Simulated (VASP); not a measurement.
# SnPt3 (Pm-3m) in VASP: a series of runs, part 2 of 2

VASP 6.6.1.

## Step 5: Single point, r2SCAN

This run uses another cell than the first one, of 16.30 Å³/atom.

Contents of POSCAR:

```
SnPt3
1.0
    4.0252047438      0.0000000000      0.0000000000
    0.0000000000      4.0252047438      0.0000000000
    0.0000000000      0.0000000000      4.0252047438
Sn Pt
1 3
Direct
    0.0000000000      0.0000000000      0.0000000000
    0.0000000000      0.5000000000      0.5000000000
    0.5000000000      0.0000000000      0.5000000000
    0.5000000000      0.5000000000      0.0000000000
```

Contents of INCAR.step1:

```
  PREC = Accurate
  ENCUT = 520
  ISMEAR = -1
  SIGMA = 0.1
  LREAL = F
  LASPH = T
  NELM = 60
  NBANDS = 30
  GGA = PE
  ALGO = Normal
  EDIFF = 1E-4
  LWAVE = T
  LCHARG = F
```

Contents of INCAR.step2:

```
  PREC = Accurate
  ENCUT = 520
  EDIFF = 1E-7
  ISMEAR = -1
  SIGMA = 0.1
  LREAL = F
  LASPH = T
  NELM = 60
  ALGO = Normal
  ISIF = 2
  LWAVE = F
  LCHARG = F
  METAGGA = R2SCAN
  LMIXTAU = T
  NBANDS = 30
  ISTART = 1
```

Contents of KPOINTS:

```
Automatic mesh
0
Gamma
  8 8 8
```

Potentials or basis: VASP PAW PBE potentials, release 64 (Sn_d, Pt).

On the command line:

```console
$ cat potpaw_PBE.64/Sn_d/POTCAR potpaw_PBE.64/Pt/POTCAR > POTCAR
$ cp INCAR.step1 INCAR
$ mpirun -np 1 vasp_std > vasp.out
$ cp INCAR.step2 INCAR
$ mpirun -np 1 vasp_std > vasp.out
```

OUTCAR:

```text
PREC = Accurate
   ENCUT = 520
   EDIFF = 1E-7
   ISMEAR = -1
   LREAL = F
   LASPH = T
   NELM = 60
   ISIF = 2
   METAGGA = R2SCAN
   ISTART = 1

 ion  position               nearest neighbor table
   1  0.000  0.000  0.000-   2 2.85   3 2.85   4 2.85   2 2.85   3 2.85   2 2.85   4 2.85   2 2.85
                             3 2.85   4 2.85   3 2.85   4 2.85
   2  0.000  0.500  0.500-   1 2.85   3 2.85   4 2.85   1 2.85   4 2.85   1 2.85   3 2.85   1 2.85
                             3 2.85   4 2.85   4 2.85   3 2.85
   3  0.500  0.000  0.500-   1 2.85   2 2.85   4 2.85   1 2.85   4 2.85   2 2.85   4 2.85   4 2.85
                             1 2.85   2 2.85   1 2.85   2 2.85
   4  0.500  0.500  0.000-   1 2.85   2 2.85   3 2.85   2 2.85   3 2.85   1 2.85   3 2.85   3 2.85
                             1 2.85   2 2.85   2 2.85   1 2.85

  LATTYP: Found a simple cubic cell.
 ALAT       =     4.0252047438

  Lattice vectors:

 A1 = (   4.0252047438,   0.0000000000,   0.0000000000)
 A2 = (   0.0000000000,   4.0252047438,   0.0000000000)
 A3 = (   0.0000000000,   0.0000000000,   4.0252047438)

Analysis of symmetry for initial positions (statically):
=====================================================================
[... 179 lines left out ...]
 cond. band min:      11.5183012330   @ k =   0.5000   0.3750   0.3750
 fundamental gap:      0.0578820163
 Fermi energy:        11.4873414370

 k-point     1 :       0.0000    0.0000    0.0000
  band No.  band energies     occupation
      1     -11.2432      2.00000
      2     -11.2432      2.00000
      3     -11.2327      2.00000
      4     -11.2327      2.00000
      5     -11.2327      2.00000
      6      -0.7743      2.00000
[... 781 lines left out ...]
     29      20.4084      0.00000
     30      21.8889      0.00000

 [... further k-points ...]

------------------------ aborting loop because EDIFF is reached ----------------------------------------

  FORCE on cell =-STRESS in cart. coord.  units (eV):
  Direction    XX          YY          ZZ          XY          YZ          ZX
  --------------------------------------------------------------------------------------
  -------------------------------------------------------------------------------------
  Total        0.2679198      0.2679198      0.2679198      0.0000000      0.0000000     -0.0000000
  in kB        6.5819016      6.5819016      6.5819016      0.0000000      0.0000000     -0.0000000
  external PRESSURE =       6.5819016 kB  Pullay stress =       0.0000000 kB

 VOLUME and BASIS-vectors are now :
 -----------------------------------------------------------------------------
  energy-cutoff  :      520.00
  volume of cell :       65.22
      direct lattice vectors                 reciprocal lattice vectors
     4.025204744  0.000000000  0.000000000     0.248434568  0.000000000  0.000000000
     0.000000000  4.025204744  0.000000000     0.000000000  0.248434568  0.000000000
     0.000000000  0.000000000  4.025204744     0.000000000  0.000000000  0.248434568

 POSITION                                       TOTAL-FORCE (eV/Angst)
 -----------------------------------------------------------------------------------
      0.00000      0.00000      0.00000         0.000000      0.000000      0.000000
      0.00000      2.01260      2.01260         0.000000      0.000000      0.000000
      2.01260      0.00000      2.01260         0.000000      0.000000      0.000000
      2.01260      2.01260      0.00000         0.000000      0.000000      0.000000
 -----------------------------------------------------------------------------------
    total drift:                                0.000000      0.000000     -0.000000

  FREE ENERGIE OF THE ION-ELECTRON SYSTEM (eV)
  ---------------------------------------------------
  free  energy   TOTEN  =      -180.8325995914 eV

  energy  without entropy=     -180.7929711640  energy(sigma->0) =     -180.81278538
```

OUTCAR.step1:

```text
PREC = Accurate
   ENCUT = 520
   ISMEAR = -1
   LREAL = F
   LASPH = T
[... 1023 lines left out ...]
      0.00000      0.00000      0.00000         0.000000      0.000000      0.000000
      0.00000      2.01260      2.01260         0.000000      0.000000      0.000000
      2.01260      0.00000      2.01260         0.000000      0.000000      0.000000
      2.01260      2.01260      0.00000         0.000000      0.000000      0.000000
 -----------------------------------------------------------------------------------
    total drift:                                0.000000      0.000000     -0.000000

  FREE ENERGIE OF THE ION-ELECTRON SYSTEM (eV)
  ---------------------------------------------------
  free  energy   TOTEN  =       -23.6113289660 eV

  energy  without entropy=      -23.5693430266  energy(sigma->0) =      -23.59033600
```

Wall time 1.7 min (1 thread of Intel Xeon 6975P-C (Granite Rapids), shared host); peak memory 0.2 GiB.

Results:

- Free energy: -180.8326 eV
- Pressure: 0.7 GPa
- Band gap on the k mesh: zero (bands 22 and 23 overlap by 0.48 eV)

Levels at points of the mesh, in eV from the Fermi level:
| k point | band 19 | band 20 | band 21 | band 22 | band 23 | band 24 | band 25 | band 26 |
| --- | --- | --- | --- | --- | --- | --- | --- | --- |
| (0.00, 0.00, 0.00) | -1.25 | -1.25 | -0.51 | 0.10 | 0.10 | 0.10 | 3.18 | 6.44 |
| (0.50, 0.00, 0.00) | -2.55 | -2.46 | -1.25 | 0.11 | 2.08 | 4.09 | 4.09 | 5.52 |
| (0.50, 0.50, 0.00) | -2.75 | -2.19 | -1.95 | -1.60 | 0.90 | 0.90 | 5.50 | 6.97 |
| (0.50, 0.50, 0.50) | -2.20 | -2.20 | -0.59 | -0.38 | -0.38 | -0.38 | 1.02 | 3.72 |

Caveat: the PAW data sets were made with another functional, which shifts forces and pressure a little; spin-orbit coupling is left out, which moves the levels of the heavy elements.

## Step 6: Single point, r2SCAN

This run uses another cell than the first one, of 16.30 Å³/atom.

Contents of POSCAR:

```
SnPt3
1.0
    4.0252047400      0.0000000000      0.0000000000
    0.0000000000      4.0252047400      0.0000000000
    0.0000000000      0.0000000000      4.0252047400
Sn Pt
1 3
Direct
    0.0000000000      0.0000000000      0.0000000000
    0.0000000000      0.5000000000      0.5000000000
    0.5000000000      0.0000000000      0.5000000000
    0.5000000000      0.5000000000      0.0000000000
```

Contents of INCAR.step1:

```
PREC     = Accurate       # precision mode
ENCUT    = 520            # plane-wave cutoff, eV
ISMEAR   = -1             # smearing method
SIGMA    = 0.1            # smearing width, eV
LREAL    = F              # projectors in reciprocal space
LASPH    = T              # aspherical terms in the spheres
NELM     = 60             # most SCF steps
NBANDS   = 30             # bands
GGA      = PE             # functional
ALGO     = Normal         # electronic algorithm
EDIFF    = 1E-4           # SCF threshold, eV
LWAVE    = T              # write WAVECAR
LCHARG   = F              # write CHGCAR
```

Contents of INCAR.step2:

```
PREC     = Accurate       # precision mode
ENCUT    = 520            # plane-wave cutoff, eV
EDIFF    = 1E-6           # SCF threshold, eV
ISMEAR   = -1             # smearing method
SIGMA    = 0.1            # smearing width, eV
LREAL    = F              # projectors in reciprocal space
LASPH    = T              # aspherical terms in the spheres
NELM     = 60             # most SCF steps
ALGO     = Normal         # electronic algorithm
ISIF     = 2              # what is computed and relaxed
LWAVE    = F              # write WAVECAR
LCHARG   = F              # write CHGCAR
METAGGA  = R2SCAN         # meta-GGA
LMIXTAU  = T            
NBANDS   = 30             # bands
ISTART   = 1
```

KPOINTS is that of step 5.

Potentials or basis: VASP PAW PBE potentials, release 64 (Sn_d, Pt).

On the command line:

```console
$ cat potpaw_PBE.64/Sn_d/POTCAR potpaw_PBE.64/Pt/POTCAR > POTCAR
$ cp INCAR.step1 INCAR
$ mpirun -np 1 vasp_std > vasp.out
$ cp INCAR.step2 INCAR
$ mpirun -np 1 vasp_std > vasp.out
```

Wall time 88 s (1 thread of Intel Xeon 6975P-C (Granite Rapids), shared host); peak memory 0.2 GiB.

Results (log left out):

- Free energy: -180.8326 eV
- Pressure: 0.7 GPa
- Band gap on the k mesh: zero (bands 22 and 23 overlap by 0.48 eV)

Levels at points of the mesh, in eV from the Fermi level:
```csv
k point,band 20,band 21,band 22,band 23,band 24,band 25
"(0.00, 0.00, 0.00)",-1.25,-0.51,0.10,0.10,0.10,3.18
"(0.50, 0.00, 0.00)",-2.46,-1.25,0.11,2.08,4.09,4.09
"(0.50, 0.50, 0.00)",-2.19,-1.95,-1.60,0.90,0.90,5.50
"(0.50, 0.50, 0.50)",-2.20,-0.59,-0.38,-0.38,-0.38,1.02
```

Caveat: the PAW data sets were made with another functional, which shifts forces and pressure a little; spin-orbit coupling is left out, which moves the levels of the heavy elements.

## Step 7: Summary

```csv
cell,gap on the mesh (eV),pressure (GPa)
"a = 3.943 Å, 4 atoms",none,17.2
"a = 3.971 Å, 4 atoms",none,11.0
"a = 3.998 Å, 4 atoms",none,5.5
"a = 4.025 Å, 4 atoms",none,0.7
```

Alike in all rows: task single point; level r2SCAN; potentials or basis VASP PAW PBE potentials, release 64 (Sn_d, Pt); no spin polarisation; k mesh 8 × 8 × 8; cutoff (eV) 520; smearing fermi-dirac 0.1 eV.

Caveats: the PAW data sets were made with another functional, which shifts forces and pressure a little; spin-orbit coupling is left out, which moves the levels of the heavy elements; the cell stands under pressure (at least some runs).

Absolute energies hang on the potentials; compare differences alone.

The gap in the log of VASP goes by the Fermi energy; the results here count the filled bands.